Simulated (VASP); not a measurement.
# LiHPd (P4/mmm) in VASP: further runs, part 2 of 2

VASP 6.6.1.

### 5 Single point, PBEsol (biaxial strain in the a-b plane: +2.0 %)

Contents of INCAR:

```
PREC = Accurate
ENCUT = 520
EDIFF = 1E-7
ISMEAR = 0
SIGMA = 0.1
LREAL = F
LASPH = T
NELM = 60
ALGO = Normal
ISIF = 2
LWAVE = F
LCHARG = F
GGA = PS
NBANDS = 14
```

Contents of KPOINTS:

```
regular mesh
0
Gamma
  16 16 10
```

Contents of POSCAR:

```
LiHPd
1.0
    2.8091098707      0.0000000000      0.0000000000
    0.0000000000      2.8091098707      0.0000000000
    0.0000000000      0.0000000000      3.8902836780
Li H Pd
1 1 1
Direct
    0.5000000000      0.5000000000      0.5000000000
    0.5000000000      0.5000000000      0.0000000000
    0.0000000000      0.0000000000      0.0000000000
```

Run with:

```bash
$ cat potpaw_PBE.64/Li_sv/POTCAR potpaw_PBE.64/H/POTCAR potpaw_PBE.64/Pd/POTCAR > POTCAR
$ mpirun -np 1 vasp_std > vasp.out
```

Wall time 44 s (1 thread of Intel Xeon Platinum 8488C (Sapphire Rapids), shared host); peak memory 0.25 GiB.

Results (log left out):

```
Free energy            : -12.5048 eV
Band gap on the k mesh : zero (band 7 reaches 10.23 eV, above the bottom of band 8 at 4.37 eV)
```

Levels at points of the mesh, in eV from the Fermi level:
| k point | band 5 | band 6 | band 7 | band 8 | band 9 | band 10 |
| --- | --- | --- | --- | --- | --- | --- |
| (0.00, 0.00, 0.00) | -2.06 | -2.06 | -1.70 | 1.51 | 5.43 | 9.89 |
| (0.50, 0.00, 0.00) | -3.61 | -3.02 | -1.88 | 0.90 | 6.45 | 7.79 |
| (0.50, 0.50, 0.00) | -2.67 | -0.68 | 1.41 | 1.41 | 4.37 | 6.04 |
| (0.00, 0.00, 0.50) | -2.37 | -2.21 | -2.21 | -1.69 | 10.04 | 12.98 |
| (0.50, 0.00, 0.50) | -2.99 | -2.00 | -1.97 | -0.11 | 3.03 | 6.69 |
| (0.50, 0.50, 0.50) | -1.90 | -0.68 | 4.11 | 4.11 | 4.15 | 5.76 |

Caveat: the cell differs from its parent crystal (biaxial strain in the a-b plane: +2.0 %); the cutoff is under 1.25 times the usual one of these potentials, so pressure, stress and relaxed cells hold a basis-set (Pulay) error; the PAW data sets were made with another functional, which shifts forces and pressure a little.

### 6 Single point, PBEsol (biaxial strain in the a-b plane: +3.0 %, then relaxed in part)

Contents of INCAR:

```
PREC = Accurate
ENCUT = 520
EDIFF = 1E-7
ISMEAR = 0
SIGMA = 0.1
LREAL = False
LASPH = True
NELM = 100
ALGO = Normal
ISIF = 2
LWAVE = False
LCHARG = False
GGA = PS
NBANDS = 14
```

Contents of KPOINTS:

```
Automatic mesh
0
Gamma
  16 16 10
```

Contents of POSCAR:

```
LiHPd
1.0
    2.8366501635      0.0000000000      0.0000000000
    0.0000000000      2.8366501635      0.0000000000
    0.0000000000      0.0000000000      3.8525833964
Li H Pd
1 1 1
Direct
    0.5000000000      0.5000000000      0.5000000000
    0.5000000000      0.5000000000      0.0000000000
    0.0000000000      0.0000000000      0.0000000000
```

Potentials or basis: VASP PAW PBE potentials, release 64 (Li_sv, H, Pd).

Run with:

```bash
$ cat potpaw_PBE.64/Li_sv/POTCAR potpaw_PBE.64/H/POTCAR potpaw_PBE.64/Pd/POTCAR > POTCAR
$ mpirun -np 1 vasp_std > vasp.out
```

OUTCAR:

```text
PREC = Accurate
   ENCUT = 520
   EDIFF = 1E-7
   ISMEAR = 0
   LREAL = False
   LASPH = True
   NELM = 100
   ISIF = 2
   GGA = PS

 ion  position               nearest neighbor table
   1  0.500  0.500  0.500-   3 2.78   3 2.78   3 2.78   3 2.78   3 2.78   3 2.78   3 2.78   3 2.78

   2  0.500  0.500  0.000-   3 2.01   3 2.01   3 2.01   3 2.01
   3  0.000  0.000  0.000-   2 2.01   2 2.01   2 2.01   2 2.01   1 2.78   1 2.78   1 2.78   1 2.78
                             1 2.78   1 2.78   1 2.78   1 2.78

  LATTYP: Found a simple tetragonal cell.
 ALAT       =     2.8366501635
 C/A-ratio  =     1.3581454090

  Lattice vectors:

 A1 = (   2.8366501635,   0.0000000000,   0.0000000000)
 A2 = (   0.0000000000,   2.8366501635,   0.0000000000)
 A3 = (   0.0000000000,   0.0000000000,   3.8525833964)

Analysis of symmetry for initial positions (statically):
=====================================================================
 Subroutine PRICEL returns:
 Original cell was already a primitive cell.

 Routine SETGRP: Setting up the symmetry group for a
 simple tetragonal supercell.

 Subroutine GETGRP returns: Found 16 space group operations
 (whereof 16 operations were pure point group operations)
 out of a pool of 16 trial point group operations.

The static configuration has the point symmetry D_4h.

Analysis of symmetry for dynamics (positions and initial velocities):
=====================================================================
 Subroutine PRICEL returns:
 Original cell was already a primitive cell.

 Routine SETGRP: Setting up the symmetry group for a
 simple tetragonal supercell.

 Subroutine GETGRP returns: Found 16 space group operations
 (whereof 16 operations were pure point group operations)
 out of a pool of 16 trial point group operations.

The dynamic configuration has the point symmetry D_4h.

 Subroutine INISYM returns: Found 16 space group operations
 (whereof 16 operations are pure point group operations),
 and found     1 'primitive' translations

[... 122 lines left out ...]
   LHFCALC =     F    Hartree Fock is set to
   AEXX    =    0.0000 exact exchange contribution
   IVDW    =     0    specifies the selected vdW correction
   LEPSILON=     F    determine dielectric tensor
   LRPA    =     F    only Hartree local field effects (RPA)
 non-spin polarized calculation
 Gauss-broadening in eV      SIGMA  =   0.10
  energy-cutoff  :      520.00
  volume of cell :       31.00
 maximum number of plane-waves:       852
 NGX is ok and might be reduce to    24
   NGX = 11   NGY = 11   NGZ = 15

 number of electron      14.0000000 magnetization

 Free energy of the ion-electron system (eV)
  ---------------------------------------------------
  ext. energy  EPLUGINS =         0.00000000
  ---------------------------------------------------
  free energy    TOTEN  =       -12.47881244 eV

  energy without entropy =      -12.47688056  energy(sigma->0) =      -12.47784650

 E-fermi :   6.0082     XC(G=0): -10.8871

 val. band max:        5.9572333171   @ k =   0.5000   0.3125   0.0000
 cond. band min:       6.0362920633   @ k =   0.5000   0.3125   0.1000
 fundamental gap:      0.0790587462
 Fermi energy:         6.0082122926

 k-point     1 :       0.0000    0.0000    0.0000
  band No.  band energies     occupation
      1     -39.2177      2.00000
      2      -3.0506      2.00000
      3       1.3052      2.00000
      4       1.8118      2.00000
      5       3.9449      2.00000
      6       3.9449      2.00000
      7       4.2782      2.00000
      8       7.7365      0.00000
      9      11.4464      0.00000
     10      15.6294      0.00000
     11      15.6294      0.00000
     12      20.1523      0.00000
     13      20.6659      0.00000
     14      24.5362      0.00000
[... 377 lines left out ...]
      1     -39.1990      2.00000
      2       0.0310      2.00000
      3       1.6063      2.00000
      4       2.1022      2.00000
      5       2.5490      2.00000
      6       3.7991      2.00000
      7       3.8582      2.00000
      8       6.8438      0.00000
      9      12.1524      0.00000
     10      14.4694      0.00000
     11      14.5671      0.00000
     12      16.8954      0.00000
     13      19.6013      0.00000
     14      19.9351      0.00000

 [... further k-points ...]
[... 5 lines left out ...]
  --------------------------------------------------------------------------------------
  -------------------------------------------------------------------------------------
  Total       -1.5936668     -1.5936668     -0.0117330      0.0000000     -0.0000000      0.0000000
  in kB      -82.3653406    -82.3653406     -0.6063952      0.0000000     -0.0000000      0.0000000
  external PRESSURE =     -55.1123588 kB  Pullay stress =       0.0000000 kB

 VOLUME and BASIS-vectors are now :
 -----------------------------------------------------------------------------
  energy-cutoff  :      520.00
  volume of cell :       31.00
      direct lattice vectors                 reciprocal lattice vectors
     2.836650163  0.000000000  0.000000000     0.352528490  0.000000000  0.000000000
     0.000000000  2.836650163  0.000000000     0.000000000  0.352528490  0.000000000
     0.000000000  0.000000000  3.852583396     0.000000000  0.000000000  0.259566088

 POSITION                                       TOTAL-FORCE (eV/Angst)
 -----------------------------------------------------------------------------------
      1.41833      1.41833      1.92629         0.000000      0.000000      0.000000
      1.41833      1.41833      0.00000         0.000000      0.000000      0.000000
      0.00000      0.00000      0.00000         0.000000      0.000000      0.000000
 -----------------------------------------------------------------------------------
    total drift:                                0.000000      0.000000      0.000000

  FREE ENERGIE OF THE ION-ELECTRON SYSTEM (eV)
  ---------------------------------------------------
  free  energy   TOTEN  =       -12.4788124387 eV

  energy  without entropy=      -12.4768805623  energy(sigma->0) =      -12.47784650
```

OSZICAR:

```text
N       E                     dE             d eps       ncg     rms          rms(c)
DAV:   1     0.607366181644E+02    0.60737E+02   -0.63847E+03  7568   0.990E+02
DAV:   2    -0.910199484839E+01   -0.69839E+02   -0.64701E+02  9312   0.215E+02
DAV:   3    -0.130755780551E+02   -0.39736E+01   -0.39273E+01 13318   0.393E+01
DAV:   4    -0.131359092608E+02   -0.60331E-01   -0.60311E-01  8712   0.519E+00
DAV:   5    -0.131369053031E+02   -0.99604E-03   -0.99597E-03 10040   0.469E-01    0.758E+00
DAV:   6    -0.126049927714E+02    0.53191E+00   -0.47959E+00  8586   0.154E+01    0.313E+00
DAV:   7    -0.124920548626E+02    0.11294E+00   -0.47599E-01  8376   0.527E+00    0.151E+00
DAV:   8    -0.124795291744E+02    0.12526E-01   -0.12292E-02 10452   0.724E-01    0.376E-01
DAV:   9    -0.124788610398E+02    0.66813E-03   -0.31182E-03  9072   0.414E-01    0.833E-02
DAV:  10    -0.124788183833E+02    0.42656E-04   -0.19292E-04  9202   0.101E-01    0.125E-02
DAV:  11    -0.124788124589E+02    0.59245E-05   -0.13399E-05  9246   0.273E-02    0.642E-03
DAV:  12    -0.124788124387E+02    0.20209E-07   -0.74636E-07  9198   0.683E-03
   1 F= -.12478812E+02 E0= -.12477847E+02  d E =-.193188E-02
```

stdout:

```text
POSCAR found type information on POSCAR LiH Pd
 POSCAR found :  3 types and       3 ions
 scaLAPACK will be used
 -----------------------------------------------------------------------------
|                                                                             |
|                                                                             |
|     You enforced a specific xc type in the INCAR file but a different       |
|     I HOPE YOU KNOW WHAT YOU ARE DOING!                                     |
|                                                                             |
 -----------------------------------------------------------------------------

 LDA part: xc-table for (Slater+PW92), standard interpolation
 POSCAR, INCAR and KPOINTS ok, starting setup
 FFT: planning ... GRIDC
 FFT: planning ... GRID_SOFT
 FFT: planning ... GRID
 WAVECAR not read
 entering main loop
```

It took 38 s on 1 thread of Intel Xeon Platinum 8488C (Sapphire Rapids), shared host; peak memory 0.25 GiB.

Results:

```yaml
Free_energy: -12.4788 eV
Band_gap_on_the_k_mesh: zero (band 7 reaches 9.92 eV, above the bottom of band 8 at 4.23 eV)
```

Caveat: the cell differs from its parent crystal (biaxial strain in the a-b plane: +3.0 %, then relaxed in part); the cutoff is under 1.25 times the usual one of these potentials, so pressure, stress and relaxed cells hold a basis-set (Pulay) error; the PAW data sets were made with another functional, which shifts forces and pressure a little.

### 7 Overview

| cell | gap on the mesh (eV) |
| --- | --- |
| a = 2.782, b = 2.782, c = 3.908 Å, 3 atoms | none |
| a = 2.782, b = 2.782, c = 3.914 Å, 3 atoms | none |
| a = 2.809, b = 2.809, c = 3.881 Å, 3 atoms | none |
| a = 2.809, b = 2.809, c = 3.890 Å, 3 atoms | none |
| a = 2.837, b = 2.837, c = 3.853 Å, 3 atoms | none |

Alike in all rows: task single point; level PBEsol; potentials or basis VASP PAW PBE potentials, release 64 (Li_sv, H, Pd); no spin polarisation; k mesh 16 × 16 × 10; cutoff (eV) 520; smearing gaussian 0.1 eV.

Caveats: the cutoff is under 1.25 times the usual one of these potentials, so pressure, stress and relaxed cells hold a basis-set (Pulay) error; the PAW data sets were made with another functional, which shifts forces and pressure a little.

Absolute energies hang on the potentials; compare differences alone.
